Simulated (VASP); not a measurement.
# K2AgBiBr6 (I4mm) in VASP: single point with PBEsol

Aim: the single point of K2AgBiBr6 with PBEsol.

Everything below comes from runs of VASP 6.6.1. Logs are shortened: lines on timing, memory, paths and dates and some standing lists are left out, and cuts for length are marked.

## 1. The cell of the first run

Symmetry: I4mm, No. 107, tetragonal system. The conventional cell has a = 7.863 Å, b = 7.863 Å, c = 11.120 Å, α = 90.00°, β = 90.00°, γ = 90.00°. K (site symmetry 2mm) has 12 Br at 3.80 to 4.06 Å and 4 Bi at 4.73 to 4.90 Å and 4 Ag at 4.73 to 4.90 Å within 5.0 Å. Ag (site symmetry 4mm) has 6 Br at 2.72 to 2.74 Å within 3.6 Å. Bi (site symmetry 4mm) has 6 Br at 2.83 Å within 3.7 Å. Within 3.6 Å of Br (site symmetry m) lie 1 Ag at 2.73 Å and 1 Bi at 2.83 Å. Within 3.6 Å of Br (site symmetry 4mm) lie 1 Ag at 2.74 Å and 1 Bi at 2.83 Å. Within 3.6 Å of Br (site symmetry 4mm) lie 1 Ag at 2.72 Å and 1 Bi at 2.83 Å.

## 2. Single point, PBEsol (atoms displaced along a vibrational mode)

Contents of INCAR:

```
SYSTEM = K2AgBiBr6
PREC = Accurate ; ENCUT = 520
EDIFF = 1E-6 ; ISMEAR = 0
SIGMA = 0.05 ; LREAL = .False.
LASPH = .True. ; NELM = 60
ALGO = Normal ; ISIF = 2
LWAVE = .False. ; LCHARG = .True.
GGA = PS ; LELF = .True.
LVHAR = .True. ; NBANDS = 54
```

Contents of KPOINTS:

```
regular mesh
0
Gamma
  4 4 4
  0 0 0
```

Contents of POSCAR:

```
K2AgBiBr6
1.0
    0.0000000000      5.5601383941      5.5601383941
    5.5601383941      0.0000000000      5.5601383941
    5.5601383941      5.5601383941      0.0000000000
K Ag Bi Br
2 1 1 6
Direct
    0.7634888729      0.7634888729      0.7365111271
    0.2634888729      0.2634888729      0.2365111271
    0.5002200855      0.5002200855      0.4997799145
   -0.0001570213     -0.0001570213      0.0001570213
    0.7425838283      0.2513214655      0.2574161717
    0.2539199860      0.2539199860      0.7460800140
    0.2513214655      0.7425838283      0.7486785345
    0.2513214655      0.7425838283      0.2574161717
    0.7425838283      0.2513214655      0.7486785345
    0.7451823488      0.7451823488      0.2548176512
```

Potentials or basis: VASP PAW PBE potentials, release 64 (K_sv, Ag, Bi_d, Br).

Command:

```bash
cat potpaw_PBE.64/K_sv/POTCAR potpaw_PBE.64/Ag/POTCAR potpaw_PBE.64/Bi_d/POTCAR potpaw_PBE.64/Br/POTCAR > POTCAR
mpirun -np 1 vasp_std > vasp.out
```

OUTCAR:

```text
SYSTEM = K2AgBiBr6
   PREC = Accurate
   ENCUT = 520
   EDIFF = 1E-6
   ISMEAR = 0
   LREAL = .False.
   LASPH = .True.
   NELM = 60
   ISIF = 2
   GGA = PS

 ion  position               nearest neighbor table
   1  0.763  0.763  0.737-
   2  0.263  0.263  0.237-
   3  0.500  0.500  0.500-  10 2.72   7 2.73   8 2.73   9 2.73   5 2.73   6 2.74
   4  1.000  1.000  0.000-   6 2.83   5 2.83   7 2.83   8 2.83   9 2.83  10 2.83
   5  0.743  0.251  0.257-   3 2.73   4 2.83
   6  0.254  0.254  0.746-   3 2.74   4 2.83
   7  0.251  0.743  0.749-   3 2.73   4 2.83
   8  0.251  0.743  0.257-   3 2.73   4 2.83
   9  0.743  0.251  0.749-   3 2.73   4 2.83
  10  0.745  0.745  0.255-   3 2.72   4 2.83

  LATTYP: Found a face centered cubic cell.
 ALAT       =    11.1202767882

  Lattice vectors:

 A1 = (   0.0000000000,   5.5601383941,   5.5601383941)
 A2 = (   5.5601383941,   0.0000000000,   5.5601383941)
 A3 = (   5.5601383941,   5.5601383941,   0.0000000000)

Analysis of symmetry for initial positions (statically):
=====================================================================
 Subroutine PRICEL returns:
 Original cell was already a primitive cell.

 Routine SETGRP: Setting up the symmetry group for a
 face centered cubic supercell.

 Subroutine GETGRP returns: Found  8 space group operations
 (whereof  8 operations were pure point group operations)
 out of a pool of 48 trial point group operations.

The static configuration has the point symmetry C_4v.

Analysis of symmetry for dynamics (positions and initial velocities):
=====================================================================
 Subroutine PRICEL returns:
 Original cell was already a primitive cell.

 Routine SETGRP: Setting up the symmetry group for a
 face centered cubic supercell.

 Subroutine GETGRP returns: Found  8 space group operations
 (whereof  8 operations were pure point group operations)
 out of a pool of 48 trial point group operations.

The dynamic configuration has the point symmetry C_4v.

 Subroutine INISYM returns: Found  8 space group operations
 (whereof  8 operations are pure point group operations),
 and found     1 'primitive' translations

----------------------------------------------------------------------------------------

                                     Primitive cell

  volume of cell :     343.7849

  direct lattice vectors                    reciprocal lattice vectors
     0.000000000  5.560138394  5.560138394    -0.089925819  0.089925819  0.089925819
     5.560138394  0.000000000  5.560138394     0.089925819 -0.089925819  0.089925819
     5.560138394  5.560138394  0.000000000     0.089925819  0.089925819 -0.089925819

  length of vectors
     7.863223126  7.863223126  7.863223126     0.155756088  0.155756088  0.155756088

  position of ions in fractional coordinates (direct lattice)
     0.763488873  0.763488873  0.736511127
     0.263488873  0.263488873  0.236511127
     0.500220085  0.500220085  0.499779915
     0.999842979  0.999842979  0.000157021
     0.742583828  0.251321465  0.257416172
     0.253919986  0.253919986  0.746080014
     0.251321465  0.742583828  0.748678535
     0.251321465  0.742583828  0.257416172
     0.742583828  0.251321465  0.748678535
     0.745182349  0.745182349  0.254817651

  ion indices of the primitive-cell ions
   primitive index   ion index
                 1           1
                 2           2
                 3           3
                 4           4
                 5           5
                 6           6
                 7           7
                 8           8
                 9           9
                10          10

----------------------------------------------------------------------------------------

 KPOINTS: regular mesh

Automatic generation of k-mesh.
 Grid dimensions read from file:
 generate k-points for:    4    4    4

 Generating k-lattice:

  Cartesian coordinates                     Fractional coordinates (reciprocal lattice)
    -0.022481455  0.022481455  0.022481455     0.250000000  0.000000000  0.000000000
     0.022481455 -0.022481455  0.022481455     0.000000000  0.250000000  0.000000000
     0.022481455  0.022481455 -0.022481455     0.000000000  0.000000000  0.250000000

  Length of vectors
     0.038939022  0.038939022  0.038939022

  Shift w.r.t. Gamma in fractional coordinates (k-lattice)
     0.000000000  0.000000000  0.000000000

 Subroutine IBZKPT returns following result:
 ===========================================

 Found     13 irreducible k-points:

 Following reciprocal coordinates:
            Coordinates               Weight
  0.000000  0.000000  0.000000      1.000000
  0.250000  0.000000  0.000000      8.000000
  0.500000  0.000000  0.000000      4.000000
  0.250000  0.250000  0.000000      2.000000
  0.000000  0.250000  0.250000      4.000000
  0.500000  0.250000  0.000000      8.000000
  0.000000  0.500000  0.250000     16.000000
 -0.250000  0.250000  0.000000      4.000000
  0.000000 -0.250000  0.250000      8.000000
  0.500000  0.500000  0.000000      1.000000
  0.000000  0.500000  0.500000      2.000000
 -0.250000  0.500000  0.250000      4.000000
  0.250000 -0.250000  0.500000      2.000000
   k-points           NKPTS =     13   k-points in BZ     NKDIM =     13   number of bands    NBANDS=     54
   number of dos      NEDOS =    301   number of ions     NIONS =     10
   total plane-waves  NPLWV = 216000
   dimension x,y,z NGX =    60 NGY =   60 NGZ =   60
   dimension x,y,z NGXF=   120 NGYF=  120 NGZF=  120
   ions per type =               2   1   1   6
   NGX,Y,Z   is equivalent  to a cutoff of  12.69, 12.69, 12.69 a.u.
   NGXF,Y,Z  is equivalent  to a cutoff of  25.37, 25.37, 25.37 a.u.
 SYSTEM =  K2AgBiBr6
   PREC   = accura    normal or accurate (medium, high low for compatibility)
   ISTART =      0    job   : 0-new  1-cont  2-samecut
   ICHARG =      2    charge: 1-file 2-atom 10-const
   ISPIN  =      1    spin polarized calculation?
   LNONCOLLINEAR =      F non collinear calculations
   LSORBIT =      F    spin-orbit coupling
   LASPH  =      T    aspherical Exc in radial PAW
   ENCUT  =  520.0 eV  38.22 Ry    6.18 a.u.  14.62 14.62 14.62*2*pi/ulx,y,z
   NELM   =     60;   NELMIN=  2; NELMDL= -5     # of ELM steps
   EDIFF  = 0.1E-05   stopping-criterion for ELM
   LREAL  =      F    real-space projection
   EDIFFG = 0.1E-04   stopping-criterion for IOM
   NSW    =      0    number of steps for IOM
   IBRION =     -1    ionic relax: 0-MD 1-quasi-New 2-CG
   NFREE  =      0    steps in history (QN), initial steepest desc. (CG)
   ISIF   =      2    stress and relaxation
   ISYM   =      2    0-nonsym 1-usesym 2-fastsym
   POTIM  = 0.5000    time-step for ionic-motion
   TEBEG  =    0.0;   TEEND  =   0.0 temperature during run
   PSTRESS=    0.0 pullay stress
   NELECT =      86.0000    total number of electrons
   NUPDOWN=      -1.0000    fix difference up-down
   EMIN   =  10.00;   EMAX   =-10.00  energy-range for DOS
   EFERMI =   0.00;   METHOD = LEGACY
   ISMEAR =     0;   SIGMA  =   0.05  broadening in eV -4-tet -1-fermi 0-gaus
   EFERMI_NEDOS =   21; number of points for ismear=-14 and -15
   IALGO  =     38    algorithm
   IMIX   =      4    mixing-type and parameters
     AMIX     =   0.40;   BMIX     =  1.00
     AMIX_MAG =   1.60;   BMIX_MAG =  1.00
  volume/ion in A,a.u.               =      34.38       232.00
  Fermi-wavevector in a.u.,A,eV,Ry     =   1.031523  1.949295 14.477126  1.064039
  Thomas-Fermi vector in A             =   2.165675
   LORBIT       =      0    0 simple, 1 ext, 2 COOP (PROOUT), +10 PAW based schemes
   GGA     = PS    functional components
   LHFCALC =     F    Hartree Fock is set to
   AEXX    =    0.0000 exact exchange contribution
   IVDW    =     0    specifies the selected vdW correction
   LEPSILON=     F    determine dielectric tensor
   LRPA    =     F    only Hartree local field effects (RPA)
 non-spin polarized calculation
 Gauss-broadening in eV      SIGMA  =   0.05
  energy-cutoff  :      520.00
  volume of cell :      343.78
 maximum number of plane-waves:      9308
 NGX is ok and might be reduce to    60
   NGX = 29   NGY = 29   NGZ = 29

 number of electron      86.0000010 magnetization

 Free energy of the ion-electron system (eV)
  ---------------------------------------------------
  ext. energy  EPLUGINS =         0.00000000
  ---------------------------------------------------
  free energy    TOTEN  =       -31.20802589 eV

  energy without entropy =      -31.20802589  energy(sigma->0) =      -31.20802589

 E-fermi :   1.3271     XC(G=0):  -8.0073

 val. band max:        1.1016730307   @ k =   0.5000   0.5000   0.0000
 cond. band min:       2.1720885955   @ k =   0.5000   0.0000   0.0000
 fundamental gap:      1.0704155648
 Fermi energy:         1.3270907020

 k-point     1 :       0.0000    0.0000    0.0000
  band No.  band energies     occupation
      1     -28.9243      2.00000
      2     -28.9239      2.00000
      3     -22.0434      2.00000
      4     -22.0427      2.00000
      5     -22.0023      2.00000
      6     -22.0017      2.00000
[... 46 lines left out ...]
     53       6.7901      0.00000
     54       6.7901      0.00000

 k-point     2 :       0.2500    0.0000    0.0000
  band No.  band energies     occupation
      1     -28.9242      2.00000
      2     -28.9240      2.00000
      3     -22.0434      2.00000
      4     -22.0427      2.00000
      5     -22.0022      2.00000
      6     -22.0017      2.00000
[... 46 lines left out ...]
     53       7.0390      0.00000
     54       7.0528      0.00000
[... 568 lines left out ...]
     53       7.4512      0.00000
     54       7.4825      0.00000

 k-point    13 :       0.2500   -0.2500    0.5000
  band No.  band energies     occupation
      1     -28.9241      2.00000
      2     -28.9241      2.00000
      3     -22.0434      2.00000
      4     -22.0427      2.00000
      5     -22.0022      2.00000
      6     -22.0017      2.00000
[... 46 lines left out ...]
     53       7.4299      0.00000
     54       7.4985      0.00000

------------------------ aborting loop because EDIFF is reached ----------------------------------------

  FORCE on cell =-STRESS in cart. coord.  units (eV):
  Direction    XX          YY          ZZ          XY          YZ          ZX
  --------------------------------------------------------------------------------------
  -------------------------------------------------------------------------------------
  Total        0.0315324      0.0315324      0.0737542      0.0000000     -0.0000000      0.0000000
  in kB        0.1469537      0.1469537      0.3437243      0.0000000     -0.0000000      0.0000000
  external PRESSURE =       0.2125439 kB  Pullay stress =       0.0000000 kB

 VOLUME and BASIS-vectors are now :
 -----------------------------------------------------------------------------
  energy-cutoff  :      520.00
  volume of cell :      343.78
      direct lattice vectors                 reciprocal lattice vectors
     0.000000000  5.560138394  5.560138394    -0.089925819  0.089925819  0.089925819
     5.560138394  0.000000000  5.560138394     0.089925819 -0.089925819  0.089925819
     5.560138394  5.560138394  0.000000000     0.089925819  0.089925819 -0.089925819

 POSITION                                       TOTAL-FORCE (eV/Angst)
 -----------------------------------------------------------------------------------
      8.34021      8.34021      8.49021         0.000000      0.000000      0.033356
      2.78007      2.78007      2.93007         0.000000      0.000000      0.033356
      5.56014      5.56014      5.56259         0.000000      0.000000      0.001446
      5.56014      5.56014     11.11853         0.000000      0.000000     -0.002101
      2.82865      5.56014      5.52625         0.005003      0.000000     -0.015237
      5.56014      5.56014      2.82366         0.000000      0.000000      0.001798
      8.29163      5.56014      5.52625        -0.005003      0.000000     -0.015237
      5.56014      2.82865      5.52625         0.000000      0.005003     -0.015237
      5.56014      8.29163      5.52625         0.000000     -0.005003     -0.015237
      5.56014      5.56014      8.28663         0.000000      0.000000     -0.006906
 -----------------------------------------------------------------------------------
    total drift:                               -0.000001     -0.000001      0.000440

  FREE ENERGIE OF THE ION-ELECTRON SYSTEM (eV)
  ---------------------------------------------------
  free  energy   TOTEN  =       -31.2080258881 eV

  energy  without entropy=      -31.2080258881  energy(sigma->0) =      -31.20802589
```

Run time: 8.5 min. Hardware: 1 thread of AMD EPYC 7R43 (Zen 3), shared host; peak memory 0.61 GiB.

What came out:

| Property | Result |
| --- | --- |
| Free energy | -31.2080 eV |
| Pressure | 0.0 GPa |
| Largest force | 0.033 eV/Å |
| Band gap on the k mesh | 1.07 eV (least direct gap 2.34 eV) |

Forces on the atoms (eV/Å):
```
K    0.000  0.000  0.033
K    0.000  0.000  0.033
Ag   0.000  0.000  0.001
Bi   0.000  0.000 -0.002
Br   0.005  0.000 -0.015
Br   0.000  0.000  0.002
Br  -0.005  0.000 -0.015
Br   0.000  0.005 -0.015
Br   0.000 -0.005 -0.015
Br   0.000  0.000 -0.007
```

Caveat: the cell differs from its parent crystal (atoms displaced along a vibrational mode); the PAW data sets were made with another functional, which shifts forces and pressure a little; spin-orbit coupling is left out, which moves the levels of the heavy elements.
